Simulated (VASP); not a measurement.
# Settings for FeO: energy and pressure at two fixed cells

FeO, R3m (no. 160), 2 atoms in the cell. Slater exchange only; PAW potentials Fe, O (PBE set). VASP 6.6.1.

Wanted: energy difference within 1 meV/atom; pressure within 0.1 GPa; forces within 0.005 eV/Å; gap on the mesh within 0.01 eV; moment within 0.02 μB/atom.

Second cell: the displaced cell, volume scaled by 1.03.

The series start from ENCUT (eV): 520; k mesh: 8 x 8 x 8; PREC and ADDGRID: Accurate; LASPH: yes; EDIFF (eV): 1e-7; ALGO and mixing: Normal; LREAL: no; GGA_COMPAT: no. Each series keeps the choices made before it, and each single choice may use up half of a tolerance. Times cover all steps of a run.

## ENCUT (eV)

| ENCUT (eV) | Energy difference (meV/atom) | Pressure (GPa) | Forces, largest deviation (eV/Å) | Gap on the mesh (eV) | Moment (μB/atom) |
|---|---|---|---|---|---|
| 300 | 15.4 | -43.19 | 0.0020 | 0.000 | 2.002 |
| 350 | 13.1 | -20.80 | 0.0051 | 0.000 | 2.002 |
| 400 | 12.9 | -10.39 | 0.0005 | 0.000 | 2.002 |
| 450 | 12.6 | -5.87 | 0.0006 | 0.000 | 2.002 |
| 520 | 12.7 | -4.41 | 0.0004 | 0.000 | 2.002 |
| 600 | 12.8 | -4.55 | 0.0004 | 0.000 | 2.002 |
| 700 | 12.8 | -4.57 | 0.0001 | 0.000 | 2.002 |
| 800 | 12.9 | -4.40 | 0.0001 | 0.000 | 2.002 |
| 900 | 12.9 | -4.32 | 0.0000 | 0.000 | 2.002 |
| 1000 | 12.9 | -4.32 | 0.0000 | 0.000 | 2.002 |
| 1200 (reference) | 12.9 | -4.34 | 0.0000 | 0.000 | 2.002 |

Chosen: 900, the loosest value from which every tighter one stays within half of the tolerance.

## k mesh

| k mesh | Energy difference (meV/atom) | Pressure (GPa) | Forces, largest deviation (eV/Å) | Gap on the mesh (eV) | Moment (μB/atom) |
|---|---|---|---|---|---|
| 4 x 4 x 4 | 11.6 | -3.63 | 0.0206 | 0.000 | 2.016 |
| 6 x 6 x 6 | 12.5 | -4.07 | 0.0127 | 0.000 | 2.005 |
| 8 x 8 x 8 | 12.9 | -4.32 | 0.0051 | 0.000 | 2.002 |
| 10 x 10 x 10 | 13.0 | -4.41 | 0.0019 | 0.000 | 2.001 |
| 12 x 12 x 12 (reference) | 13.1 | -4.43 | 0.0000 | 0.000 | 2.001 |

Chosen: 10 x 10 x 10.

## PREC and ADDGRID

| PREC and ADDGRID | Energy difference (meV/atom) | Pressure (GPa) | Forces, largest deviation (eV/Å) | Gap on the mesh (eV) | Moment (μB/atom) |
|---|---|---|---|---|---|
| Low | 13.0 | -4.40 | 0.0006 | 0.000 | 2.001 |
| Normal | 13.0 | -4.41 | 0.0000 | 0.000 | 2.001 |
| Accurate | 13.0 | -4.41 | 0.0000 | 0.000 | 2.001 |
| Accurate, ADDGRID (reference) | 13.0 | -4.41 | 0.0000 | 0.000 | 2.001 |

Chosen: Low.

## LASPH

| LASPH | Energy difference (meV/atom) | Pressure (GPa) | Forces, largest deviation (eV/Å) | Gap on the mesh (eV) | Moment (μB/atom) |
|---|---|---|---|---|---|
| no | 13.0 | -4.40 | 0.0001 | 0.000 | 2.001 |
| yes (reference) | 13.0 | -4.40 | 0.0000 | 0.000 | 2.001 |

Chosen: no.

## EDIFF (eV)

| EDIFF (eV) | Energy difference (meV/atom) | Pressure (GPa) | Forces, largest deviation (eV/Å) | Gap on the mesh (eV) | Moment (μB/atom) |
|---|---|---|---|---|---|
| 0.0001 | 13.0 | -4.10 | 0.0002 | 0.000 | 2.000 |
| 1e-5 | 13.0 | -4.42 | 0.0000 | 0.000 | 2.002 |
| 1e-6 | 13.0 | -4.43 | 0.0001 | 0.000 | 2.002 |
| 1e-7 | 13.0 | -4.40 | 0.0000 | 0.000 | 2.001 |
| 1e-8 (reference) | 13.0 | -4.40 | 0.0000 | 0.000 | 2.001 |

Chosen: 1e-5.

## ALGO and mixing

| ALGO and mixing | Energy difference (meV/atom) | Pressure (GPa) | Forces, largest deviation (eV/Å) | Gap on the mesh (eV) | Moment (μB/atom) |
|---|---|---|---|---|---|
| Normal | 13.0 | -4.42 | 0.0000 | 0.000 | 2.002 |
| Fast | 13.0 | -3.48 | 0.0008 | 0.000 | 2.001 |
| All | 13.0 | -4.34 | 0.0002 | 0.000 | 2.001 |
| Damped, TIME 0.4 | 13.0 | -4.21 | 0.0001 | 0.000 | 2.001 |

Chosen: Normal.

All of these runs have EDIFF = 1e-5, as chosen above, so part of the differences may be unfinished self-consistency.

## LREAL

| LREAL | Energy difference (meV/atom) | Pressure (GPa) | Forces, largest deviation (eV/Å) | Gap on the mesh (eV) | Moment (μB/atom) |
|---|---|---|---|---|---|
| no | 13.0 | -4.42 | 0.0000 | 0.000 | 2.002 |
| Auto | 11.9 | -2.43 | 0.1192 | 0.000 | 2.002 |

Chosen: no.

## GGA_COMPAT

| GGA_COMPAT | Energy difference (meV/atom) | Pressure (GPa) | Forces, largest deviation (eV/Å) | Gap on the mesh (eV) | Moment (μB/atom) |
|---|---|---|---|---|---|
| no | 13.0 | -4.42 | 0.0000 | 0.000 | 2.002 |
| yes | 13.0 | -4.42 | 0.0000 | 0.000 | 2.002 |

Chosen: no.

## All choices together

| Input | Energy difference (meV/atom) | Pressure (GPa) | Forces, largest deviation (eV/Å) | Gap on the mesh (eV) | Moment (μB/atom) |
|---|---|---|---|---|---|
| program defaults, coarse mesh (naive) | 10.6 | -10.05 | 0.0107 | 0.000 | 2.007 |
| chosen settings | 13.0 | -4.42 | 0.0025 | 0.000 | 2.002 |
| reference settings throughout | 13.1 | -4.45 | 0.0000 | 0.000 | 2.001 |

The tolerance is met.

Values of the reference run: Forces: 0.06997, 0.06997, 0.06997, -0.06997, -0.06997, -0.06997 eV/Å.

## The input

INCAR:
```
SYSTEM = FeO
PREC = Low
ENCUT = 900
EDIFF = 1E-5
ISMEAR = 0
SIGMA = 0.02
LREAL = .FALSE.
LASPH = .FALSE.
GGA_COMPAT = .FALSE.
ALGO = Normal
NELM = 150
ISIF = 2
LWAVE = .FALSE.
LCHARG = .FALSE.
ISPIN = 2
MAGMOM = 3 0
LORBIT = 11
LMAXMIX = 4
GGA = SL
NBANDS = 18
KPAR = 4
```

KPOINTS:
```
Automatic mesh
0
Gamma
  10 10 10
  0 0 0
```

POSCAR.step1:
```
FeO
1.0
    0.0000000000      2.1767419820      2.1767419820
    2.1767419820      0.0000000000      2.1767419820
    2.1767419820      2.1767419820      0.0000000000
Fe O
1 1
Direct
    0.0000000000      0.0000000000      0.0000000000
    0.5066965600      0.5066965600      0.5066965600
```

POSCAR.step2:
```
FeO
1.0
    0.0000000000      2.1554000000      2.1554000000
    2.1554000000      0.0000000000      2.1554000000
    2.1554000000      2.1554000000      0.0000000000
Fe O
1 1
Direct
    0.0000000000      0.0000000000      0.0000000000
    0.5066965600      0.5066965600      0.5066965600
```

Commands (each step's output is kept before the next begins):
```
cat potpaw_PBE.64/Fe/POTCAR potpaw_PBE.64/O/POTCAR > POTCAR
cp POSCAR.step1 POSCAR
mpirun -np 4 vasp_std > vasp.out
rm WAVECAR CHG
cp POSCAR.step2 POSCAR
mpirun -np 4 vasp_std > vasp.out
```

Limits: Only a ferromagnetic start was run; another order may lie lower and have another gap; semilocal functionals often give no gap for transition-metal compounds that are insulators; one atom is displaced by 0.05 Å on purpose; pressure, forces and gap belong to that cell (POSCAR.step2), and the energy difference is that of POSCAR.step1 less this one.

The chosen input took VASP 6.6.1 35 s on 4 cores (Intel Xeon Platinum 8259CL @ 2.50GHz (Skylake/Cascade Lake)), a shared host.

## An input that fails: cutoff far too low

It runs to its end, but against the unchanged starting input it is off by 66.1 meV/atom in the energy difference, 589.37 GPa in the pressure, 0.2864 eV/Å in the forces, 0.000 eV in the gap on the mesh, 1.510 μB/atom in the moment.

Changes against the starting input:
```
(all steps)
- ENCUT = 520
+ ENCUT = 150
```
